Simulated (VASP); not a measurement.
# MgGa11HO18 (a cell with a defect) in VASP: a series of runs

The runs below take MgGa11HO18 (a cell with a defect) through single point, with PBE, LDA.

All numbers are computed with VASP 6.6.1; they aren't measurements. Logs are shortened: lines on timing, memory, paths and dates and some standing lists are left out, and cuts for length are marked.

## 1. The cell of the first run

The cell holds a defect, 31 atoms: a = 9.250 Å, b = 5.877 Å, c = 6.416 Å, α = 103.29°, β = 103.90°, γ = 90.00°.

## 2. Single point, PBE, collinear spin

Input file INCAR:

```
SYSTEM = MgGa11HO18
ALGO = Normal
EDIFF = 1E-6
ENCUT = 520
GGA = PE
GGA_COMPAT = .FALSE.
ISIF = 2
ISMEAR = 0
ISPIN = 2
LASPH = .TRUE.
LCHARG = .FALSE.
LORBIT = 11
LREAL = Auto
LWAVE = .FALSE.
MAGMOM = 0 0 0 0 0 0 0 0 0 0 0 0.1 0.11 0.02 0.02 0.12 0.09 0 0.01 0.02 0.02 0.04 0.07 0.1 0.11 0.02 0.01 0.03 0.07 0 0
NBANDS = 152
NELECT = 253.0
NELM = 200
NUPDOWN = 1.0
PREC = Accurate
SIGMA = 0.01
```

Input file KPOINTS:

```
Automatic mesh
0
Gamma
  1 1 1
  0.25 0.25 0.25
```

Input file POSCAR:

```
MgGa11HO18
1.0
    0.0000000000      9.2496621800      0.0000000000
   -1.3977182400      0.0000000000      5.7085775500
    6.2279771500     -1.5416103600      0.0067278600
Ga O Mg H
11 18 1 1
Direct
    0.1164461737      0.6915908544      0.6882975011
    0.2222632326      0.3273670624      0.3285836508
    0.2988678902      0.2119906089      0.8207887328
    0.0312208668      0.8009284047      0.1865010935
    0.5545258400      0.3256326154      0.3310938204
    0.6422586274      0.2101746660      0.8195879541
    0.3604478052      0.8029765734      0.1994204330
    0.7805070168      0.6902629479      0.6903529516
    0.8886036456      0.3287659098      0.3262721879
    0.9716933955      0.2127944291      0.8262006632
    0.7064835819      0.8082185635      0.2015742193
    0.1693919402      0.7481140086      0.0148143376
    0.1659688228      0.2684146457      1.0034403455
    0.2702181562      0.4409830715      0.6579782489
    0.0581378848      0.5728335550      0.3529652886
    0.0544867464      0.1167066471      0.3288398677
    0.2749394650      0.9025872659      0.6805428882
    0.5053600934      0.7224522277      0.0264208248
    0.4999154462      0.2872618766      0.9933715014
    0.6162799781      0.4408357122      0.6583018611
    0.3905641857      0.5609167803      0.3433411294
    0.3901543335      0.1158221640      0.3311470803
    0.6200361565      0.9016402276      0.6795629218
    0.8354514176      0.7472716090      0.0160683978
    0.8356013167      0.2721437416      1.0024746401
    0.9440619088      0.4426486431      0.6598647355
    0.7276364035      0.5714953290      0.3545513604
    0.7206500952      0.1211614304      0.3254452466
    0.9471878780      0.8971199767      0.6831144053
    0.4474049118      0.6916598631      0.6792453467
    0.5029835539      0.5386228900      0.0105572717
```

Potentials or basis: VASP PAW PBE potentials, release 64 (Ga_d, O, Mg, H).

On the command line:

```console
> cat potpaw_PBE.64/Ga_d/POTCAR potpaw_PBE.64/O/POTCAR potpaw_PBE.64/Mg/POTCAR potpaw_PBE.64/H/POTCAR > POTCAR
> mpirun -np 1 vasp_std > vasp.out
```

OUTCAR:

```text
SYSTEM = MgGa11HO18
   EDIFF = 1E-6
   ENCUT = 520
   GGA = PE
   ISIF = 2
   ISMEAR = 0
   ISPIN = 2
   LASPH = .TRUE.
   LORBIT = 11
   LREAL = Auto
   NELECT = 253.0
   NELM = 200
   NUPDOWN = 1.0
   PREC = Accurate

 ion  position               nearest neighbor table
   1  0.116  0.692  0.688-  17 1.94  29 1.98  12 1.98  15 2.04  14 2.06  26 2.11  30 3.08
   2  0.222  0.327  0.329-  13 1.97  16 1.99  22 1.99  14 2.00  21 2.05  15 2.10  30 3.08
   3  0.299  0.212  0.821-  17 1.82  14 1.87  13 1.87  19 1.91
   4  0.031  0.801  0.187-  16 1.86  12 1.86  24 1.86  15 1.88
   5  0.555  0.326  0.331-  28 1.95  22 1.96  20 1.99  21 2.06  19 2.06  27 2.11  30 3.07
   6  0.642  0.210  0.820-  23 1.82  20 1.87  25 1.87  19 1.91
   7  0.360  0.803  0.199-  22 1.83  21 1.85  12 1.86  18 1.93  30 3.21
   8  0.781  0.690  0.690-  23 1.93  24 1.98  29 1.98  27 2.04  20 2.05  26 2.11  30 3.06
   9  0.889  0.329  0.326-  25 1.96  28 1.97  16 1.98  26 2.03  27 2.07  15 2.07
  10  0.972  0.213  0.826-  29 1.86  13 1.86  25 1.87  26 1.89
  11  0.706  0.808  0.202-  28 1.82  24 1.86  27 1.86  18 1.93
  12  0.169  0.748  0.015-   7 1.86   4 1.86   1 1.98
  13  0.166  0.268  0.003-  10 1.86   3 1.87   2 1.97
  14  0.270  0.441  0.658-   3 1.87   2 2.00   1 2.06  30 2.16
  15  0.058  0.573  0.353-   4 1.88   1 2.04   9 2.07   2 2.10
  16  0.054  0.117  0.329-   4 1.86   9 1.98   2 1.99
  17  0.275  0.903  0.681-   3 1.82   1 1.94  30 2.02
  18  0.505  0.722  0.026-  31 1.06  11 1.93   7 1.93  30 2.13
  19  0.500  0.287  0.993-   6 1.91   3 1.91   5 2.06
  20  0.616  0.441  0.658-   6 1.87   5 1.99   8 2.05  30 2.15
  21  0.391  0.561  0.343-   7 1.85   2 2.05  30 2.05   5 2.06
  22  0.390  0.116  0.331-   7 1.83   5 1.96   2 1.99
  23  0.620  0.902  0.680-   6 1.82   8 1.93  30 2.02
  24  0.835  0.747  0.016-  11 1.86   4 1.86   8 1.98
  25  0.836  0.272  0.002-  10 1.87   6 1.87   9 1.96
  26  0.944  0.443  0.660-  10 1.89   9 2.03   1 2.11   8 2.11
  27  0.728  0.571  0.355-  11 1.86   8 2.04   9 2.07   5 2.11
  28  0.721  0.121  0.325-  11 1.82   5 1.95   9 1.97
  29  0.947  0.897  0.683-  10 1.86   1 1.98   8 1.98
  30  0.447  0.692  0.679-  23 2.02  17 2.02  21 2.05  18 2.13  20 2.15  14 2.16   8 3.06   5 3.07
                             1 3.08   2 3.08   7 3.21
  31  0.503  0.539  0.011-  18 1.06

  LATTYP: Found a triclinic cell.
 ALAT       =     5.8771994966
 B/A-ratio  =     1.6412011407
 C/A-ratio  =     2.7541529852
 COS(alpha) =     0.0064926560
 COS(beta)  =     0.5439765005
 COS(gamma) =     0.7621873503

  Lattice vectors:

 A1 = (   1.3977182400,   0.0000000000,  -5.7085775500)
 A2 = (   7.6256953900,  -1.5416103600,  -5.7018496900)
 A3 = (  -9.6605178200,  -6.1664414600, -11.4306108200)

Analysis of symmetry for initial positions (statically):
=====================================================================
 Subroutine PRICEL returns:
 Original cell was already a primitive cell.

 Routine SETGRP: Setting up the symmetry group for a
 triclinic supercell.

 Subroutine GETGRP returns: Found  1 space group operations
 (whereof  1 operations were pure point group operations)
 out of a pool of  2 trial point group operations.

The static configuration has the point symmetry C_1 .

Analysis of symmetry for dynamics (positions and initial velocities):
=====================================================================
 Subroutine PRICEL returns:
 Original cell was already a primitive cell.

 Routine SETGRP: Setting up the symmetry group for a
 triclinic supercell.

 Subroutine GETGRP returns: Found  1 space group operations
 (whereof  1 operations were pure point group operations)
 out of a pool of  2 trial point group operations.

The dynamic configuration has the point symmetry C_1 .

Analysis of structural, dynamic, and magnetic symmetry:
=====================================================================
 Subroutine PRICEL returns:
 Original cell was already a primitive cell.

 Routine SETGRP: Setting up the symmetry group for a
 triclinic supercell.

[... 44 lines left out ...]
  ---------------------------------------------------
  free energy    TOTEN  =      -186.57172278 eV

  energy without entropy =     -186.57172278  energy(sigma->0) =     -186.57172278

 E-fermi :   3.2004     XC(G=0): -11.2489

 val. band max:        3.1103436792   @ k =   0.2500   0.2500   0.2500
 cond. band min:       3.2611322662   @ k =   0.2500   0.2500   0.2500
 fundamental gap:      0.1507885870
 Fermi energy:         3.0903935986

 spin component 1

 k-point     1 :       0.2500    0.2500    0.2500
  band No.  band energies     occupation
      1     -16.1173      1.00000
      2     -15.0096      1.00000
      3     -14.7912      1.00000
      4     -14.6243      1.00000
      5     -14.4666      1.00000
      6     -14.4330      1.00000
[... 130 lines left out ...]
    137      10.2901      0.00000
    138      10.8985      0.00000
 Fermi energy:         3.2003949381

 spin component 2

 k-point     1 :       0.2500    0.2500    0.2500
  band No.  band energies     occupation
      1     -16.1092      1.00000
      2     -14.9380      1.00000
      3     -14.7233      1.00000
      4     -14.5273      1.00000
      5     -14.3994      1.00000
      6     -14.3153      1.00000
[... 130 lines left out ...]
    137      10.3102      0.00000
    138      10.9204      0.00000
 [bands above 138 left out]

------------------------ aborting loop because EDIFF is reached ----------------------------------------

  FORCE on cell =-STRESS in cart. coord.  units (eV):
  Direction    XX          YY          ZZ          XY          YZ          ZX
  --------------------------------------------------------------------------------------
  -------------------------------------------------------------------------------------
  Total       -2.6983748     -1.8460020     -3.6687680      0.8618376      0.1971194      1.5928963
  in kB      -13.1430818     -8.9913955    -17.8696148      4.1977869      0.9601175      7.7585835
  external PRESSURE =     -13.3346974 kB  Pullay stress =       0.0000000 kB

 VOLUME and BASIS-vectors are now :
 -----------------------------------------------------------------------------
  energy-cutoff  :      520.00
  volume of cell :      328.94
      direct lattice vectors                 reciprocal lattice vectors
     0.000000000  9.249662180  0.000000000     0.026753887  0.108112056  0.006550563
    -1.397718240  0.000000000  5.708577550    -0.000189185  0.000000000  0.175128666
     6.227977150 -1.541610360  0.006727860     0.160523321  0.000000000  0.039303377

 POSITION                                       TOTAL-FORCE (eV/Angst)
 -----------------------------------------------------------------------------------
      3.32005      0.01600      3.95263         0.010156     -0.005403      0.001360
      1.58884      1.54931      1.87101        -0.007802     -0.000924     -0.004928
      4.81555      1.49909      1.21569        -0.008771     -0.008285     -0.009050
      0.04205      0.00127      4.57342         0.003525     -0.002659      0.001182
      1.60690      4.61876      1.86113        -0.009457      0.003730     -0.007294
      4.81061      4.67719      1.20531        -0.010484      0.005917     -0.009959
[... 23 lines left out ...]
      3.26358      3.09121      3.95296         0.013502      0.001464     -0.007791
     -0.68709      4.63615      3.07484         0.000756     -0.002118     -0.087558
 -----------------------------------------------------------------------------------
    total drift:                                0.003658     -0.001628     -0.001387

  FREE ENERGIE OF THE ION-ELECTRON SYSTEM (eV)
  ---------------------------------------------------
  free  energy   TOTEN  =      -186.5717227826 eV

  energy  without entropy=     -186.5717227826  energy(sigma->0) =     -186.57172278

 total charge

# of ion       s       p       d       tot
------------------------------------------
    1        0.645   0.681  10.225  11.552
    2        0.644   0.677  10.223  11.545
    3        0.727   0.819  10.242  11.789
    4        0.723   0.821  10.244  11.788
    5        0.648   0.677  10.219  11.544
    6        0.728   0.824  10.245  11.797
[... 23 lines left out ...]
   30        0.141   0.167   0.072   0.380
   31        0.521   0.114   0.000   0.635
--------------------------------------------------
tot         36.261  71.412 112.648 220.321

 magnetization (x)

# of ion       s       p       d       tot
------------------------------------------
    1       -0.002  -0.002  -0.000  -0.004
    2       -0.002  -0.002  -0.000  -0.005
    3       -0.002  -0.002   0.003  -0.001
    4       -0.002  -0.004   0.004  -0.002
    5       -0.001  -0.001   0.000  -0.002
    6       -0.002  -0.002   0.003  -0.001
[... 23 lines left out ...]
   30       -0.000  -0.000   0.000  -0.001
   31       -0.000   0.000   0.000   0.000
--------------------------------------------------
tot         -0.007   0.829   0.018   0.840
```

It took 6.3 min on 1 thread of AMD EPYC 9755, shared host; peak memory 0.49 GiB.

Results:

```yaml
Free_energy: -186.5717 eV
Largest_force: 0.088 eV/Å
Net_moment: 1.00 μB per cell
Site_moments: Ga -0.00, -0.01 (each value once); O +0.09, +0.10, +0.02, +0.00, +0.01, +0.04, +0.07, +0.03, +0.06 (each value once); Mg -0.00; H +0.00 μB
Valence_electrons_inside_the_program's_atomic_spheres: Ga 11.55, 11.54, 11.79, 11.80, 11.56, 11.77 (each value once); O 5.05, 5.04, 5.01, 5.14, 5.06, 5.03, 5.02 (each value once); Mg 0.38; H 0.64
```

Forces in eV/Å, atoms in the order of the input:
```
Ga   0.010 -0.005  0.001
Ga  -0.008 -0.001 -0.005
Ga  -0.009 -0.008 -0.009
Ga   0.004 -0.003  0.001
Ga  -0.009  0.004 -0.007
Ga  -0.010  0.006 -0.010
Ga   0.015 -0.005  0.021
Ga   0.008  0.007  0.000
Ga  -0.004 -0.003 -0.001
Ga  -0.006  0.000 -0.002
Ga   0.010  0.007  0.022
O   -0.017  0.003 -0.005
O    0.018  0.004  0.010
O    0.012  0.042  0.035
O   -0.008  0.001 -0.003
O    0.020  0.006 -0.009
O   -0.013  0.051 -0.022
O   -0.075  0.000  0.041
O    0.012  0.000  0.030
O    0.012 -0.041  0.031
O    0.032  0.004  0.016
O    0.017 -0.002 -0.010
O   -0.012 -0.052 -0.024
O   -0.014  0.000 -0.008
O    0.012 -0.005  0.006
O    0.010 -0.002  0.001
O   -0.012 -0.005 -0.002
O    0.013 -0.002 -0.010
O   -0.020  0.000  0.009
Mg   0.014  0.001 -0.008
H    0.001 -0.002 -0.088
```

Caveat: the k points lie up to 1.10 Å⁻¹ apart, too coarse for converged energies, forces and pressures; the cell carries a net charge on a neutralising background, which shifts energy and pressure; the cell is charged against a uniform background, so pressure and absolute levels hang on convention; the total moment is fixed, so each spin has its own Fermi level and the state may be an excited one.

(Continued in part 2 of 2.)
